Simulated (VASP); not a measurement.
# Zn2CuAs2O8 (P-1) in VASP: single point with r2SCAN

Aim: the single point of Zn2CuAs2O8 with r2SCAN.

Everything below comes from runs of VASP 6.6.1. Logs are shortened: lines on timing, memory, paths and dates and some standing lists are left out, and cuts for length are marked.

### 1 The cell of the first run

The typed cell holds 13 atoms: a = 5.038 Å, b = 6.625 Å, c = 5.248 Å, α = 110.16°, β = 112.09°, γ = 86.74°.

### 2 Single point, r2SCAN

POSCAR

```
Zn2CuAs2O8
1.0
    5.0384935600      0.0000000000      0.0000000000
    0.3767194200      6.6139331300      0.0000000000
   -1.9736804400     -1.6992942900      4.5564625100
As Zn Cu O
2 2 1 8
Direct
    0.8639204697      0.2752813163      0.1349290250
    0.1360795303      0.7247186837      0.8650709750
    0.2309081083      0.1846270514      0.7329813114
    0.7690918917      0.8153729486      0.2670186886
    0.5000000000      0.5000000000      0.5000000000
    0.6345753061      0.1501043634      0.7928143928
    0.3654246939      0.8498956366      0.2071856072
    0.1869867677      0.3332660908      0.1271088526
    0.8130132323      0.6667339092      0.8728911474
    0.7326943812      0.5087299478      0.2899380757
    0.2673056188      0.4912700522      0.7100619243
    0.9051603102      0.1215027661      0.3433916063
    0.0948396898      0.8784972339      0.6566083937
```

INCAR.step1

```
PREC = Accurate
ENCUT = 520
ISMEAR = -1
SIGMA = 0.1
LREAL = False
LASPH = True
NELM = 100
NBANDS = 58
GGA = PE
ALGO = Normal
EDIFF = 1E-4
LWAVE = True
LCHARG = False
```

INCAR.step2

```
PREC = Accurate
ENCUT = 520
EDIFF = 1E-6
ISMEAR = -1
SIGMA = 0.1
LREAL = False
LASPH = True
NELM = 100
ALGO = Normal
ISIF = 2
LWAVE = False
LCHARG = True
METAGGA = R2SCAN
LMIXTAU = True
LELF = True
LVHAR = True
NBANDS = 58
ISTART = 1
```

KPOINTS

```
Automatic mesh
0
Gamma
  4 3 4
  0 0.5 0.5
```

Potentials or basis: VASP PAW PBE potentials, release 64 (As, Zn, Cu, O).

Launch:

```bash
cat potpaw_PBE.64/As/POTCAR potpaw_PBE.64/Zn/POTCAR potpaw_PBE.64/Cu/POTCAR potpaw_PBE.64/O/POTCAR > POTCAR
cp INCAR.step1 INCAR
mpirun -np 1 vasp_std > vasp.out
cp INCAR.step2 INCAR
mpirun -np 1 vasp_std > vasp.out
```

OUTCAR:

```text
PREC = Accurate
   ENCUT = 520
   EDIFF = 1E-6
   ISMEAR = -1
   LREAL = False
   LASPH = True
   NELM = 100
   ISIF = 2
   METAGGA = R2SCAN
   ISTART = 1

 ion  position               nearest neighbor table
   1  0.864  0.275  0.135-   6 1.66  12 1.69  10 1.71   8 1.71
   2  0.136  0.725  0.865-   7 1.66  13 1.69  11 1.71   9 1.71
   3  0.231  0.185  0.733-   6 1.95  12 2.00  13 2.03   8 2.05  11 2.10
   4  0.769  0.815  0.267-   7 1.95  13 2.00  12 2.03   9 2.05  10 2.10
   5  0.500  0.500  0.500-  10 1.90  11 1.90   8 1.98   9 1.98
   6  0.635  0.150  0.793-   1 1.66   3 1.95
   7  0.365  0.850  0.207-   2 1.66   4 1.95
   8  0.187  0.333  0.127-   1 1.71   5 1.98   3 2.05
   9  0.813  0.667  0.873-   2 1.71   5 1.98   4 2.05
  10  0.733  0.509  0.290-   1 1.71   5 1.90   4 2.10
  11  0.267  0.491  0.710-   2 1.71   5 1.90   3 2.10
  12  0.905  0.122  0.343-   1 1.69   3 2.00   4 2.03
  13  0.095  0.878  0.657-   2 1.69   4 2.00   3 2.03

  LATTYP: Found a triclinic cell.
 ALAT       =     5.0384935600
 B/A-ratio  =     2.3301604646
 C/A-ratio  =     1.4952620705
 COS(alpha) =     0.0099342079
 COS(beta)  =     0.4568081624
 COS(gamma) =     0.8262228137

  Lattice vectors:

 A1 = (  -5.0384935600,   0.0000000000,   0.0000000000)
 A2 = (  -9.7002677000,   6.6139331300,   0.0000000000)
 A3 = (  -3.4415325400,  -4.9146388400,  -4.5564625100)

Analysis of symmetry for initial positions (statically):
=====================================================================
 Subroutine PRICEL returns:
 Original cell was already a primitive cell.

 Routine SETGRP: Setting up the symmetry group for a
 triclinic supercell.

 Subroutine GETGRP returns: Found  2 space group operations
 (whereof  2 operations were pure point group operations)
 out of a pool of  2 trial point group operations.

The static configuration has the point symmetry S_2 .

Analysis of symmetry for dynamics (positions and initial velocities):
=====================================================================
 Subroutine PRICEL returns:
 Original cell was already a primitive cell.

 Routine SETGRP: Setting up the symmetry group for a
 triclinic supercell.

 Subroutine GETGRP returns: Found  2 space group operations
 (whereof  2 operations were pure point group operations)
 out of a pool of  2 trial point group operations.

The dynamic configuration has the point symmetry S_2 .

 Subroutine INISYM returns: Found  2 space group operations
 (whereof  2 operations are pure point group operations),
 and found     1 'primitive' translations

----------------------------------------------------------------------------------------

                                     Primitive cell

  volume of cell :     151.8407

  direct lattice vectors                    reciprocal lattice vectors
     5.038493560  0.000000000  0.000000000     0.198472021 -0.011304660  0.081754300
     0.376719420  6.613933130  0.000000000     0.000000000  0.151195965  0.056387261
    -1.973680440 -1.699294290  4.556462510     0.000000000  0.000000000  0.219468502

  length of vectors
     5.038493560  6.624653121  5.248272684     0.214948143  0.161368345  0.219468502

  position of ions in fractional coordinates (direct lattice)
     0.863920470  0.275281316  0.134929025
     0.136079530  0.724718684  0.865070975
     0.230908108  0.184627051  0.732981311
     0.769091892  0.815372949  0.267018689
     0.500000000  0.500000000  0.500000000
     0.634575306  0.150104363  0.792814393
     0.365424694  0.849895637  0.207185607
     0.186986768  0.333266091  0.127108853
     0.813013232  0.666733909  0.872891147
     0.732694381  0.508729948  0.289938076
     0.267305619  0.491270052  0.710061924
     0.905160310  0.121502766  0.343391606
     0.094839690  0.878497234  0.656608394

  ion indices of the primitive-cell ions
   primitive index   ion index
                 1           1
                 2           2
                 3           3
                 4           4
                 5           5
                 6           6
                 7           7
                 8           8
                 9           9
                10          10
                11          11
                12          12
                13          13

----------------------------------------------------------------------------------------

 KPOINTS: Automatic mesh

Automatic generation of k-mesh.
 Grid dimensions read from file:
 generate k-points for:    4    3    4

 Generating k-lattice:

  Cartesian coordinates                     Fractional coordinates (reciprocal lattice)
     0.049618005 -0.002826165  0.020438575     0.250000000  0.000000000  0.000000000
     0.000000000  0.050398655  0.018795754     0.000000000  0.333333333  0.000000000
     0.000000000  0.000000000  0.054867125     0.000000000  0.000000000  0.250000000

  Length of vectors
     0.053737036  0.053789448  0.054867125

  Shift w.r.t. Gamma in fractional coordinates (k-lattice)
     0.000000000  0.500000000  0.500000000

 Subroutine IBZKPT returns following result:
 ===========================================

 Found     24 irreducible k-points:

 Following reciprocal coordinates:
            Coordinates               Weight
  0.000000  0.166667  0.125000      2.000000
  0.250000  0.166667  0.125000      2.000000
  0.500000  0.166667  0.125000      2.000000
 -0.250000  0.166667  0.125000      2.000000
  0.000000  0.500000  0.125000      2.000000
  0.250000  0.500000  0.125000      2.000000
[... 16 lines left out ...]
  0.500000 -0.166667  0.375000      2.000000
 -0.250000 -0.166667  0.375000      2.000000
   k-points           NKPTS =     24   k-points in BZ     NKDIM =     24   number of bands    NBANDS=     58
   number of dos      NEDOS =    301   number of ions     NIONS =     13
   total plane-waves  NPLWV =  80000
   dimension x,y,z NGX =    40 NGY =   50 NGZ =   40
   dimension x,y,z NGXF=    80 NGYF=  100 NGZF=   80
   ions per type =               2   2   1   8
   NGX,Y,Z   is equivalent  to a cutoff of  13.20, 12.55, 12.67 a.u.
   NGXF,Y,Z  is equivalent  to a cutoff of  26.40, 25.10, 25.34 a.u.
 SYSTEM =  unknown system
   PREC   = accura    normal or accurate (medium, high low for compatibility)
   ISTART =      1    job   : 0-new  1-cont  2-samecut
   ICHARG =      0    charge: 1-file 2-atom 10-const
   ISPIN  =      1    spin polarized calculation?
   LNONCOLLINEAR =      F non collinear calculations
   LSORBIT =      F    spin-orbit coupling
   LASPH  =      T    aspherical Exc in radial PAW
   ENCUT  =  520.0 eV  38.22 Ry    6.18 a.u.   9.37 12.32  9.76*2*pi/ulx,y,z
   NELM   =    100;   NELMIN=  2; NELMDL=  0     # of ELM steps
   EDIFF  = 0.1E-05   stopping-criterion for ELM
   LREAL  =      F    real-space projection
[... 7 lines left out ...]
   TEBEG  =    0.0;   TEEND  =   0.0 temperature during run
   PSTRESS=    0.0 pullay stress
   NELECT =      93.0000    total number of electrons
   NUPDOWN=      -1.0000    fix difference up-down
   EMIN   =  10.00;   EMAX   =-10.00  energy-range for DOS
   EFERMI =   0.00;   METHOD = LEGACY
   ISMEAR =    -1;   SIGMA  =   0.10  broadening in eV -4-tet -1-fermi 0-gaus
   EFERMI_NEDOS =   21; number of points for ismear=-14 and -15
   IALGO  =     38    algorithm
   IMIX   =      4    mixing-type and parameters
     AMIX     =   0.40;   BMIX     =  1.00
     AMIX_MAG =   1.60;   BMIX_MAG =  1.00
  volume/ion in A,a.u.               =      11.68        78.82
  Fermi-wavevector in a.u.,A,eV,Ry     =   1.390293  2.627273 26.298905  1.932915
  Thomas-Fermi vector in A             =   2.514242
   LORBIT       =      0    0 simple, 1 ext, 2 COOP (PROOUT), +10 PAW based schemes
   METAGGA = R2SCAN    functional components
   LHFCALC =     F    Hartree Fock is set to
   AEXX    =    0.0000 exact exchange contribution
   IVDW    =     0    specifies the selected vdW correction
   LEPSILON=     F    determine dielectric tensor
   LRPA    =     F    only Hartree local field effects (RPA)
 non-spin polarized calculation
  energy-cutoff  :      520.00
  volume of cell :      151.84
 maximum number of plane-waves:      4112
 NGX is ok and might be reduce to    40
   NGX = 19   NGY = 25   NGZ = 19

 number of electron      93.0000008 magnetization

 Free energy of the ion-electron system (eV)
  ---------------------------------------------------
  ext. energy  EPLUGINS =         0.00000000
  ---------------------------------------------------
  free energy    TOTEN  =      -123.51184046 eV

  energy without entropy =     -123.39029501  energy(sigma->0) =     -123.45106774

 E-fermi :   2.7702     XC(G=0): -11.1749

 val. band max:        2.7693192034   @ k =   0.5000   0.1667   0.1250
 cond. band min:       2.7709131026   @ k =   0.2500   0.1667   0.1250
 fundamental gap:      0.0015938992
 Fermi energy:         2.7702150136

 k-point     1 :       0.0000    0.1667    0.1250
  band No.  band energies     occupation
      1     -19.6794      2.00000
      2     -19.1412      2.00000
      3     -17.4680      2.00000
      4     -17.3515      2.00000
      5     -17.2927      2.00000
      6     -17.1495      2.00000
[... 50 lines left out ...]
     57      11.5696      0.00000
     58      11.9309      0.00000

 k-point     2 :       0.2500    0.1667    0.1250
  band No.  band energies     occupation
      1     -19.5398      2.00000
      2     -19.1381      2.00000
      3     -17.6677      2.00000
      4     -17.4029      2.00000
      5     -17.2573      2.00000
      6     -17.1549      2.00000
[... 50 lines left out ...]
     57      11.3702      0.00000
     58      11.4901      0.00000
[... 1279 lines left out ...]
     57      11.6108      0.00000
     58      11.8046      0.00000

 k-point    24 :      -0.2500   -0.1667    0.3750
  band No.  band energies     occupation
      1     -19.5426      2.00000
      2     -19.1089      2.00000
      3     -17.4939      2.00000
      4     -17.4712      2.00000
      5     -17.3334      2.00000
      6     -17.1890      2.00000
[... 50 lines left out ...]
     57      11.6398      0.00000
     58      12.0432      0.00000

------------------------ aborting loop because EDIFF is reached ----------------------------------------

  FORCE on cell =-STRESS in cart. coord.  units (eV):
  Direction    XX          YY          ZZ          XY          YZ          ZX
  --------------------------------------------------------------------------------------
  -------------------------------------------------------------------------------------
  Total        4.4022633      3.7263344      4.4864432      0.3718944     -0.2982481      0.4885444
  in kB       46.4513441     39.3191482     47.3395853      3.9241171     -3.1470235      5.1549720
  external PRESSURE =      44.3700259 kB  Pullay stress =       0.0000000 kB

 VOLUME and BASIS-vectors are now :
 -----------------------------------------------------------------------------
  energy-cutoff  :      520.00
  volume of cell :      151.84
      direct lattice vectors                 reciprocal lattice vectors
     5.038493560  0.000000000  0.000000000     0.198472021 -0.011304660  0.081754300
     0.376719420  6.613933130  0.000000000     0.000000000  0.151195965  0.056387261
    -1.973680440 -1.699294290  4.556462510     0.000000000  0.000000000  0.219468502

 POSITION                                       TOTAL-FORCE (eV/Angst)
 -----------------------------------------------------------------------------------
      4.19025      1.59141      0.61480         0.037131      0.018838      0.086900
     -0.74872      3.32323      3.94166        -0.037131     -0.018838     -0.086900
     -0.21369     -0.02444      3.33980         0.008339      0.002599     -0.032482
      3.65522      4.93908      1.21666        -0.008339     -0.002599      0.032482
      1.72077      2.45732      2.27823         0.000000     -0.000000      0.000000
      1.68909     -0.35444      3.61243        -0.073911     -0.054803     -0.365697
      1.75244      5.26908      0.94403         0.073911      0.054803      0.365697
      0.81681      1.98820      0.57917         0.239164      0.068143     -0.026995
      2.62473      2.92643      3.97730        -0.239164     -0.068143      0.026995
      3.31108      2.87202      1.32109        -0.115649      0.208220      0.123122
      0.13045      2.04262      3.23537         0.115649     -0.208220     -0.123122
      3.92867      0.22009      1.56465        -0.042925     -0.225277      0.150416
     -0.48714      4.69455      2.99181         0.042925      0.225277     -0.150416
 -----------------------------------------------------------------------------------
    total drift:                                0.000000      0.000000     -0.000000

  FREE ENERGIE OF THE ION-ELECTRON SYSTEM (eV)
  ---------------------------------------------------
  free  energy   TOTEN  =      -123.5118404598 eV

  energy  without entropy=     -123.3902950122  energy(sigma->0) =     -123.45106774
```

Run time: 15 min. Hardware: 1 thread of Intel Xeon Platinum 8259CL at 2.50GHz (Skylake/Cascade Lake), shared host; peak memory 0.42 GiB.

Results:

| Item | Value |
| --- | --- |
| Free energy | -123.5118 eV |
| Pressure | 4.4 GPa |
| Largest force | 0.377 eV/Å |
| Band gap on the k mesh | zero (an odd number of electrons rules out a gap without spin polarisation) |

Forces in eV/Å, atoms in the order of the input:
```
As   0.037  0.019  0.087
As  -0.037 -0.019 -0.087
Zn   0.008  0.003 -0.032
Zn  -0.008 -0.003  0.032
Cu   0.000  0.000  0.000
O   -0.074 -0.055 -0.366
O    0.074  0.055  0.366
O    0.239  0.068 -0.027
O   -0.239 -0.068  0.027
O   -0.116  0.208  0.123
O    0.116 -0.208 -0.123
O   -0.043 -0.225  0.150
O    0.043  0.225 -0.150
```

Levels at points of the mesh, in eV from the Fermi level:
```csv
k point,band 42,band 43,band 44,band 45,band 46,band 47,band 48,band 49,band 50,band 51
"(0.00, 0.17, 0.12)",-1.98,-1.88,-1.81,-1.71,-1.41,0.17,2.59,4.95,6.10,6.78
```

Caveat: the cell stands under pressure; the PAW data sets were made with another functional, which shifts forces and pressure a little; an odd number of electrons without spin polarisation forces a metal; a magnetic or distorted state may lie lower; semilocal functionals often make such compounds metallic where correlation or magnetic order opens a gap, which also shifts bond lengths. With open d or f shells a metallic result of r2SCAN can be an artefact of self-interaction; +U or a hybrid may open a gap.
